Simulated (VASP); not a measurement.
# AlCuP2Se6 (R3) in VASP: single point with PBEsol

Aim: the single point of AlCuP2Se6 with PBEsol.

Program: VASP 6.6.1. These are calculated values, not measurements. Logs are shortened: lines on timing, memory, paths and dates and some standing lists are left out, and cuts for length are marked.

### 1 The cell of the first run

It takes space group R3 (No. 146, trigonal). The conventional cell has a = 6.286 Å, b = 6.286 Å, c = 20.767 Å, α = 90.00°, β = 90.00°, γ = 120.00°. Al (site symmetry 3) has 6 Se at 2.59 Å within 3.4 Å. Cu (site symmetry 3) has 6 Se at 2.71 to 2.72 Å and 3 Al at 3.63 Å and 6 P at 3.79 to 3.80 Å within 3.8 Å. Within 2.9 Å of P (site symmetry 3) lie 1 P at 2.23 Å and 3 Se at 2.23 Å. Within 2.9 Å of P (site symmetry 3) lie 1 P at 2.23 Å and 3 Se at 2.23 Å. Se (site symmetry 1) has 1 P at 2.23 Å and 1 Al at 2.59 Å and 1 Cu at 2.72 Å within 2.9 Å. Within 2.9 Å of Se (site symmetry 1) lie 1 P at 2.23 Å and 1 Al at 2.59 Å and 1 Cu at 2.71 Å.

### 2 Single point, PBEsol

The input, INCAR:

```
ALGO = Normal ; EDIFF = 1E-6
ENCUT = 600 ; GGA = PS
GGA_COMPAT = False ; ISIF = 2
ISMEAR = 0 ; LASPH = True
LCHARG = False ; LREAL = False
LWAVE = False ; NBANDS = 41
NELM = 120 ; PREC = Accurate
SIGMA = 0.01
```

The input, KPOINTS:

```
k-points
0
Gamma
  3 3 3
```

The input, POSCAR:

```
AlCuP2Se6
1.0
    3.1429350000      1.8145740000      6.9223540000
   -3.1429350000      1.8145740000      6.9223540000
    0.0000000000     -3.6291490000      6.9223540000
Al Cu P Se
1 1 2 6
Direct
    0.8327590000      0.8327590000      0.8327590000
    0.1672050000      0.1672050000      0.1672050000
    0.4467000000      0.4467000000      0.4467000000
    0.5539010000      0.5539010000      0.5539010000
    0.4351950000      0.7552490000      0.0692180000
    0.7552490000      0.0692180000      0.4351950000
    0.0692180000      0.4351950000      0.7552490000
    0.5972880000      0.2272910000      0.9151940000
    0.2272910000      0.9151940000      0.5972880000
    0.9151940000      0.5972880000      0.2272910000
```

Potentials or basis: VASP PAW PBE potentials, release 64 (Al, Cu, P, Se).

The run is started by

```sh
$ cat potpaw_PBE.64/Al/POTCAR potpaw_PBE.64/Cu/POTCAR potpaw_PBE.64/P/POTCAR potpaw_PBE.64/Se/POTCAR > POTCAR
$ mpirun -np 1 vasp_std > vasp.out
```

OUTCAR:

```text
EDIFF = 1E-6
   ENCUT = 600
   GGA = PS
   ISIF = 2
   ISMEAR = 0
   LASPH = True
   LREAL = False
   NELM = 120
   PREC = Accurate

 ion  position               nearest neighbor table
   1  0.833  0.833  0.833-   5 2.59   7 2.59   6 2.59   9 2.59   8 2.59  10 2.59
   2  0.167  0.167  0.167-   8 2.71  10 2.71   9 2.71   6 2.72   5 2.72   7 2.72
   3  0.447  0.447  0.447-   4 2.23   7 2.23   5 2.23   6 2.23
   4  0.554  0.554  0.554-   3 2.23  10 2.23   8 2.23   9 2.23
   5  0.435  0.755  0.069-   3 2.23   1 2.59   2 2.72
   6  0.755  0.069  0.435-   3 2.23   1 2.59   2 2.72
   7  0.069  0.435  0.755-   3 2.23   1 2.59   2 2.72
   8  0.597  0.227  0.915-   4 2.23   1 2.59   2 2.71
   9  0.227  0.915  0.597-   4 2.23   1 2.59   2 2.71
  10  0.915  0.597  0.227-   4 2.23   1 2.59   2 2.71

  LATTYP: Found a trigonal (rhomboedric) cell.
 ALAT       =     7.8159902838
 COS(alpha) =     0.6766053934

  Lattice vectors:

 A1 = (   3.1429350000,   1.8145740000,   6.9223540000)
 A2 = (  -3.1429350000,   1.8145740000,   6.9223540000)
 A3 = (   0.0000000000,  -3.6291490000,   6.9223540000)

Analysis of symmetry for initial positions (statically):
=====================================================================
 Subroutine PRICEL returns:
 Original cell was already a primitive cell.

 Routine SETGRP: Setting up the symmetry group for a
 trigonal (rhombohedral) supercell.

 Subroutine GETGRP returns: Found  3 space group operations
 (whereof  3 operations were pure point group operations)
 out of a pool of 12 trial point group operations.

The static configuration has the point symmetry C_3 .

Analysis of symmetry for dynamics (positions and initial velocities):
=====================================================================
 Subroutine PRICEL returns:
 Original cell was already a primitive cell.

 Routine SETGRP: Setting up the symmetry group for a
 trigonal (rhombohedral) supercell.

 Subroutine GETGRP returns: Found  3 space group operations
 (whereof  3 operations were pure point group operations)
 out of a pool of 12 trial point group operations.

The dynamic configuration has the point symmetry C_3 .

 Subroutine INISYM returns: Found  3 space group operations
 (whereof  3 operations are pure point group operations),
 and found     1 'primitive' translations

----------------------------------------------------------------------------------------

                                     Primitive cell

  volume of cell :     236.8728

  direct lattice vectors                    reciprocal lattice vectors
     3.142935000  1.814574000  6.922354000     0.159086968  0.091848906  0.048153181
    -3.142935000  1.814574000  6.922354000    -0.159086968  0.091848906  0.048153181
     0.000000000 -3.629149000  6.922354000     0.000000000 -0.183697811  0.048153168

  length of vectors
     7.815990284  7.815990284  7.815990492     0.189904222  0.189904222  0.189904222

  position of ions in fractional coordinates (direct lattice)
     0.832759000  0.832759000  0.832759000
     0.167205000  0.167205000  0.167205000
     0.446700000  0.446700000  0.446700000
     0.553901000  0.553901000  0.553901000
     0.435195000  0.755249000  0.069218000
     0.755249000  0.069218000  0.435195000
     0.069218000  0.435195000  0.755249000
     0.597288000  0.227291000  0.915194000
     0.227291000  0.915194000  0.597288000
     0.915194000  0.597288000  0.227291000

  ion indices of the primitive-cell ions
   primitive index   ion index
                 1           1
                 2           2
                 3           3
                 4           4
                 5           5
                 6           6
                 7           7
                 8           8
                 9           9
                10          10

----------------------------------------------------------------------------------------

 KPOINTS: k-points

Automatic generation of k-mesh.
 Grid dimensions read from file:
 generate k-points for:    3    3    3

 Generating k-lattice:

  Cartesian coordinates                     Fractional coordinates (reciprocal lattice)
     0.053028989  0.030616302  0.016051060     0.333333333 -0.000000000 -0.000000000
    -0.053028989  0.030616302  0.016051060    -0.000000000  0.333333333 -0.000000000
     0.000000000 -0.061232604  0.016051056    -0.000000000 -0.000000000  0.333333333

  Length of vectors
     0.063301407  0.063301407  0.063301407

  Shift w.r.t. Gamma in fractional coordinates (k-lattice)
     0.000000000  0.000000000  0.000000000

 Subroutine IBZKPT returns following result:
 ===========================================

 Found      6 irreducible k-points:

 Following reciprocal coordinates:
            Coordinates               Weight
  0.000000  0.000000  0.000000      1.000000
  0.333333  0.000000  0.000000      6.000000
  0.333333  0.333333  0.000000      6.000000
 -0.333333  0.333333  0.000000      6.000000
  0.333333  0.333333  0.333333      2.000000
 -0.333333  0.333333  0.333333      6.000000
   k-points           NKPTS =      6   k-points in BZ     NKDIM =      6   number of bands    NBANDS=     41
   number of dos      NEDOS =    301   number of ions     NIONS =     10
   total plane-waves  NPLWV = 262144
   dimension x,y,z NGX =    64 NGY =   64 NGZ =   64
   dimension x,y,z NGXF=   128 NGYF=  128 NGZF=  128
   ions per type =               1   1   2   6
   NGX,Y,Z   is equivalent  to a cutoff of  13.61, 13.61, 13.61 a.u.
   NGXF,Y,Z  is equivalent  to a cutoff of  27.23, 27.23, 27.23 a.u.
 SYSTEM =  unknown system
   PREC   = accura    normal or accurate (medium, high low for compatibility)
   ISTART =      0    job   : 0-new  1-cont  2-samecut
   ICHARG =      2    charge: 1-file 2-atom 10-const
   ISPIN  =      1    spin polarized calculation?
   LNONCOLLINEAR =      F non collinear calculations
   LSORBIT =      F    spin-orbit coupling
   LASPH  =      T    aspherical Exc in radial PAW
   ENCUT  =  600.0 eV  44.10 Ry    6.64 a.u.  15.61 15.61 15.61*2*pi/ulx,y,z
   NELM   =    120;   NELMIN=  2; NELMDL= -5     # of ELM steps
   EDIFF  = 0.1E-05   stopping-criterion for ELM
   LREAL  =      F    real-space projection
   EDIFFG = 0.1E-04   stopping-criterion for IOM
   NSW    =      0    number of steps for IOM
   IBRION =     -1    ionic relax: 0-MD 1-quasi-New 2-CG
   NFREE  =      0    steps in history (QN), initial steepest desc. (CG)
   ISIF   =      2    stress and relaxation
   ISYM   =      2    0-nonsym 1-usesym 2-fastsym
   POTIM  = 0.5000    time-step for ionic-motion
   TEBEG  =    0.0;   TEEND  =   0.0 temperature during run
   PSTRESS=    0.0 pullay stress
   NELECT =      60.0000    total number of electrons
   NUPDOWN=      -1.0000    fix difference up-down
   EMIN   =  10.00;   EMAX   =-10.00  energy-range for DOS
   EFERMI =   0.00;   METHOD = LEGACY
   ISMEAR =     0;   SIGMA  =   0.01  broadening in eV -4-tet -1-fermi 0-gaus
   EFERMI_NEDOS =   21; number of points for ismear=-14 and -15
   IALGO  =     38    algorithm
   IMIX   =      4    mixing-type and parameters
     AMIX     =   0.40;   BMIX     =  1.00
     AMIX_MAG =   1.60;   BMIX_MAG =  1.00
  volume/ion in A,a.u.               =      23.69       159.85
  Fermi-wavevector in a.u.,A,eV,Ry     =   1.035826  1.957427 14.598176  1.072936
  Thomas-Fermi vector in A             =   2.170188
   LORBIT       =      0    0 simple, 1 ext, 2 COOP (PROOUT), +10 PAW based schemes
   GGA     = PS    functional components
   LHFCALC =     F    Hartree Fock is set to
   AEXX    =    0.0000 exact exchange contribution
   IVDW    =     0    specifies the selected vdW correction
   LEPSILON=     F    determine dielectric tensor
   LRPA    =     F    only Hartree local field effects (RPA)
 non-spin polarized calculation
 Gauss-broadening in eV      SIGMA  =   0.01
  energy-cutoff  :      600.00
  volume of cell :      236.87
 maximum number of plane-waves:      7929
 NGX is ok and might be reduce to    64
   NGX = 31   NGY = 31   NGZ = 31

 number of electron      60.0000001 magnetization

 Free energy of the ion-electron system (eV)
  ---------------------------------------------------
  ext. energy  EPLUGINS =         0.00000000
  ---------------------------------------------------
  free energy    TOTEN  =       -45.79220872 eV

  energy without entropy =      -45.79220872  energy(sigma->0) =      -45.79220872

 E-fermi :   3.6586     XC(G=0):  -9.2425

 val. band max:        3.5795044240   @ k =   0.0000   0.0000   0.0000
 cond. band min:       4.3776104190   @ k =   0.0000   0.0000   0.0000
 fundamental gap:      0.7981059949
 Fermi energy:         3.6586184221

 k-point     1 :       0.0000    0.0000    0.0000
  band No.  band energies     occupation
      1     -12.2801      2.00000
      2     -11.0595      2.00000
      3      -9.4935      2.00000
      4      -9.4935      2.00000
      5      -9.3593      2.00000
      6      -9.3593      2.00000
[... 33 lines left out ...]
     40       8.2302      0.00000
     41       8.2307      0.00000

 k-point     2 :       0.3333    0.0000    0.0000
  band No.  band energies     occupation
      1     -12.0807      2.00000
      2     -10.8903      2.00000
      3     -10.0918      2.00000
      4      -9.6513      2.00000
      5      -9.5648      2.00000
      6      -9.4680      2.00000
[... 33 lines left out ...]
     40       8.1975      0.00000
     41       8.6844      0.00000

 k-point     3 :       0.3333    0.3333    0.0000
  band No.  band energies     occupation
      1     -12.0680      2.00000
      2     -10.9155      2.00000
      3     -10.0628      2.00000
      4      -9.6823      2.00000
      5      -9.6025      2.00000
      6      -9.4366      2.00000
[... 33 lines left out ...]
     40       8.2749      0.00000
     41       8.6417      0.00000

 k-point     4 :      -0.3333    0.3333    0.0000
  band No.  band energies     occupation
      1     -11.9483      2.00000
      2     -10.7932      2.00000
      3     -10.2259      2.00000
      4      -9.8939      2.00000
      5      -9.7273      2.00000
      6      -9.4973      2.00000
[... 33 lines left out ...]
     40       8.3568      0.00000
     41       8.7418      0.00000

 k-point     5 :       0.3333    0.3333    0.3333
  band No.  band energies     occupation
      1     -12.2420      2.00000
      2     -11.1341      2.00000
      3      -9.4997      2.00000
      4      -9.4969      2.00000
      5      -9.3572      2.00000
      6      -9.3542      2.00000
[... 33 lines left out ...]
     40       8.3435      0.00000
     41       8.3734      0.00000

 k-point     6 :      -0.3333    0.3333    0.3333
  band No.  band energies     occupation
      1     -12.0508      2.00000
      2     -10.9499      2.00000
      3     -10.0857      2.00000
      4      -9.6731      2.00000
      5      -9.5668      2.00000
      6      -9.4477      2.00000
[... 33 lines left out ...]
     40       8.3688      0.00000
     41       8.8611      0.00000

------------------------ aborting loop because EDIFF is reached ----------------------------------------

  FORCE on cell =-STRESS in cart. coord.  units (eV):
  Direction    XX          YY          ZZ          XY          YZ          ZX
  --------------------------------------------------------------------------------------
  -------------------------------------------------------------------------------------
  Total       -3.7196037     -3.7196035     -2.5434091      0.0000001      0.0000001      0.0000000
  in kB      -25.1589223    -25.1589213    -17.2032929      0.0000008      0.0000008      0.0000000
  external PRESSURE =     -22.5070455 kB  Pullay stress =       0.0000000 kB

 VOLUME and BASIS-vectors are now :
 -----------------------------------------------------------------------------
  energy-cutoff  :      600.00
  volume of cell :      236.87
      direct lattice vectors                 reciprocal lattice vectors
     3.142935000  1.814574000  6.922354000     0.159086968  0.091848906  0.048153181
    -3.142935000  1.814574000  6.922354000    -0.159086968  0.091848906  0.048153181
     0.000000000 -3.629149000  6.922354000     0.000000000 -0.183697811  0.048153168

 POSITION                                       TOTAL-FORCE (eV/Angst)
 -----------------------------------------------------------------------------------
      0.00000     -0.00000     17.29396         0.000000     -0.000000      0.006690
      0.00000     -0.00000      3.47236         0.000000     -0.000000      0.008065
      0.00000     -0.00000      9.27665         0.000000     -0.000000      0.061735
      0.00000     -0.00000     11.50290         0.000000      0.000000     -0.075199
     -1.00591      1.90895      8.71983        -0.018341     -0.020987      0.188849
      2.15615     -0.08333      8.71983        -0.009005      0.026378      0.188849
     -1.15024     -1.82562      8.71983         0.027346     -0.005390      0.188849
      1.16288     -1.82512     12.04332        -0.029507     -0.004453     -0.189279
     -2.16203     -0.09452     12.04332         0.010896      0.027780     -0.189279
      0.99916      1.91964     12.04332         0.018610     -0.023327     -0.189279
 -----------------------------------------------------------------------------------
    total drift:                                0.000000     -0.000000      0.000144

  FREE ENERGIE OF THE ION-ELECTRON SYSTEM (eV)
  ---------------------------------------------------
  free  energy   TOTEN  =       -45.7922087167 eV

  energy  without entropy=      -45.7922087167  energy(sigma->0) =      -45.79220872
```

It took 2.7 min on 1 thread of Intel Xeon (Emerald Rapids), shared host; peak memory 0.61 GiB.

Results:

```yaml
Free_energy: -45.7922 eV
Pressure: -2.3 GPa
Largest_force: 0.192 eV/Å
Band_gap_on_the_k_mesh: 0.80 eV
```

Forces on the atoms (eV/Å):
```
Al   0.000  0.000  0.007
Cu   0.000  0.000  0.008
P    0.000  0.000  0.062
P    0.000  0.000 -0.075
Se  -0.018 -0.021  0.189
Se  -0.009  0.026  0.189
Se   0.027 -0.005  0.189
Se  -0.030 -0.004 -0.189
Se   0.011  0.028 -0.189
Se   0.019 -0.023 -0.189
```

Levels at points of the mesh, in eV from the valence-band top:
```tsv
k point	band 28	band 29	band 30	band 31	band 32	band 33
(0.00, 0.00, 0.00)	-1.08	0.00	0.00	0.80	1.48	2.34
```

Caveat: the PAW data sets were made with another functional, which shifts forces and pressure a little.
